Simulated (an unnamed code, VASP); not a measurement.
# YPd3: VASP beside the unnamed code, part 2 of 2

Aim: how closely do two programs agree when they are given the same cell, functional and k mesh?

VASP 6.6.1 and the unnamed code.

So far: Set-up; the unnamed code: relaxation of cell and atoms, PBEsol; VASP: relaxation of cell and atoms, PBEsol.

## 3. VASP: relaxation of cell and atoms, PBEsol (continued)

Level of this step: PBEsol; plane waves and PAW (Y_sv, Pd) (VASP).

Numbers of over 12 decimals in the logs are rounded to 6 here.

Parts of OUTCAR (step 3):

```text
ion  position               nearest neighbor table
   1  0.000  0.000  0.000-   2 2.88   3 2.88   4 2.88   2 2.88   3 2.88   2 2.88   4 2.88   2 2.88
                             3 2.88   4 2.88   3 2.88   4 2.88
   2  0.000  0.500  0.500-   1 2.88   3 2.88   4 2.88   1 2.88   4 2.88   1 2.88   3 2.88   1 2.88
                             3 2.88   4 2.88   4 2.88   3 2.88
   3  0.500  0.000  0.500-   1 2.88   2 2.88   4 2.88   1 2.88   4 2.88   2 2.88   4 2.88   4 2.88
                             1 2.88   2 2.88   1 2.88   2 2.88
   4  0.500  0.500  0.000-   1 2.88   2 2.88   3 2.88   2 2.88   3 2.88   1 2.88   3 2.88   3 2.88
                             1 2.88   2 2.88   2 2.88   1 2.88

  LATTYP: Found a simple cubic cell.
 ALAT       =     4.0730000000

 Subroutine GETGRP returns: Found 48 space group operations
 (whereof 48 operations were pure point group operations)

The static configuration has the point symmetry O_h .

 Found     20 irreducible k-points:

   k-points           NKPTS =     20   k-points in BZ     NKDIM =     20   number of bands    NBANDS=     26

   dimension x,y,z NGX =    30 NGY =   30 NGZ =   30
   dimension x,y,z NGXF=    60 NGYF=   60 NGZF=   60

   ENCUT  =  520.0 eV  38.22 Ry    6.18 a.u.   7.57  7.57  7.57*2*pi/ulx,y,z

   NELECT =      41.0000    total number of electrons

 k-points in reciprocal lattice and weights: Automatic mesh
   0.00000000  0.00000000  0.00000000       0.005
   0.16666667  0.00000000  0.00000000       0.028
   0.33333333  0.00000000  0.00000000       0.028
   0.50000000  0.00000000  0.00000000       0.014
   0.16666667  0.16666667  0.00000000       0.056
   0.33333333  0.16666667  0.00000000       0.111
   0.50000000  0.16666667  0.00000000       0.056
   0.33333333  0.33333333  0.00000000       0.056
   0.50000000  0.33333333  0.00000000       0.056
[...]
0.50000000  0.50000000  0.33333333       0.028
   0.50000000  0.50000000  0.50000000       0.005

 average (electrostatic) potential at core
       1 -31.4676       2 -72.0899       3 -72.0899       4 -72.0899

 E-fermi :   7.8532

 k-point     1 :       0.0000    0.0000    0.0000
  band No.  band energies     occupation
    ...
     16       6.8831      2.00000
     17       7.4026      1.99976
     18       7.8609      0.92289
     19       7.8609      0.92289
     20       7.8609      0.92289
     21      11.4815      0.00000
     22      11.4815      0.00000
     23      11.4815      0.00000
     24      11.6331      0.00000
     25      11.6331      0.00000
    ...

 k-point     2 :       0.1667    0.0000    0.0000
  band No.  band energies     occupation
    ...
     16       6.8964      2.00000
     17       7.2230      1.99999
     18       7.3277      1.99995
     19       7.3277      1.99995
     20       7.8614      0.91774
     21       9.6874      0.00000
     22      11.2677      0.00000
     23      11.2677      0.00000
     24      11.4407      0.00000
     25      12.4263      0.00000
    ...

 k-point     3 :       0.3333    0.0000    0.0000
  band No.  band energies     occupation
    ...
     17       6.3748      2.00000
     18       6.6440      2.00000
     19       7.0052      2.00000
     20       7.5945      1.98874
     21       7.8624      0.90796
     22      10.5570      0.00000
     23      10.5570      0.00000
     24      11.0377      0.00000
     25      12.4448      0.00000
     26      13.7574      0.00000

  Total        0.0003032      0.0003032      0.0003032     -0.0000000      0.0000000     -0.0000000
  in kB        0.0072786      0.0072786      0.0072786     -0.0000000      0.0000000     -0.0000000
  external PRESSURE =       0.0072786 kB  Pullay stress =       0.0000000 kB

  energy-cutoff  :      520.00
  volume of cell :       66.74
      direct lattice vectors                 reciprocal lattice vectors
     4.056244237  0.000000000 -0.000000000     0.246533478  0.000000000 -0.000000000
    -0.000000000  4.056244237 -0.000000000    -0.000000000  0.246533478 -0.000000000
     0.000000000  0.000000000  4.056244237     0.000000000  0.000000000  0.246533478

 POSITION                                       TOTAL-FORCE (eV/Angst)
 -----------------------------------------------------------------------------------
      0.00000      0.00000      0.00000         0.000000     -0.000000      0.000000
     -0.00000      2.02812      2.02812        -0.000000      0.000000      0.000000
      2.02812      0.00000      2.02812         0.000000      0.000000      0.000000
      2.02812      2.02812     -0.00000         0.000000     -0.000000      0.000000
 -----------------------------------------------------------------------------------
    total drift:                                0.000000      0.000000     -0.000000

  FREE ENERGIE OF THE ION-ELECTRON SYSTEM (eV)
  ---------------------------------------------------
  free  energy   TOTEN  =       -28.1328176933 eV

  energy  without entropy=      -28.1070941663  energy(sigma->0) =      -28.11995593

 reached required accuracy - stopping structural energy minimisation

 total charge
# of ion       s       p       d       f       tot
--------------------------------------------------
    1        2.279   6.456   1.127   0.090   9.952
    2        0.511   0.411   8.574   0.000   9.496
    3        0.511   0.411   8.574   0.000   9.496
    4        0.511   0.411   8.574   0.000   9.496
--------------------------------------------------
tot          3.813   7.689  26.848   0.090  38.440

[... 3 further parts left out ...]
```

This run has no spin polarisation. Its electron count is odd, so without a moment it is a metal by construction.

## 4. Side by side

Known differences besides the PAW data sets themselves: both relaxations stop at a tolerance, which leaves soft axes loose, and VASP keeps its plane-wave basis; the data sets hold 65 valence electrons in the unnamed code (default PAW (the set named soft_2) files) and 41 in VASP; the cutoff is 420 eV in the unnamed code and 520 eV in VASP; the unnamed code makes its cores anew for this functional, VASP keeps those of its PBE data sets; the unnamed code adds a Pulay correction to the stress that steers its cell, VASP none. Total energies have different zeros and are not compared.

The two programs side by side:

```
                                         quantity  unnamed  VASP  difference
                                      volume (Å³)   66.79  66.74     +0.09 %
edge a after relaxation, in the typed setting (Å)   4.057  4.056     +0.03 %
```

The walks stopped with 0.00 GPa left in the unnamed code and 0.00 GPa in VASP; each walk ends within a tolerance, so the volume difference is uncertain by about these residues over the bulk modulus, most in soft cells.

## 5. What came out

| Item | Value |
| --- | --- |
| difference in volume (relaxation of cell and atoms, PBEsol) | 0.085 % |

What this shows: The difference in volume is 0.085 % (relaxation of cell and atoms, PBEsol), within the 1.2 % picked in this series as the mark of a large difference, as far as the stopping tolerances let one tell. Differences of this kind measure data sets and numerical settings, not the functional's error against experiment.

Measured cost of the runs behind these results (cell relaxation, PBEsol, YPd3, 4 atoms, k-mesh 6×6×6), on shared hosts:

| program | cutoff | hardware | wall time |
| --- | --- | --- | --- |
| VASP | 520 eV | 2 MPI ranks of Intel Xeon 6975P-C (Granite Rapids) | not given |
| unnamed code | 420 eV | 4 threads of Arm Neoverse N1 | 6.4 s |

[Lines on the potential files, build, host, timing and source positions are cut from VASP's logs without a mark.]

[Logs are printed without paths, hosts, clocks, repeated set-up lines and the standing remarks that a program may print on its own settings, such as how far it seeks lower states.]

[Hosts, paths, dates, database ids (printed as entryN), source tags and the programs' standing remarks are cut or masked in the printed files.]
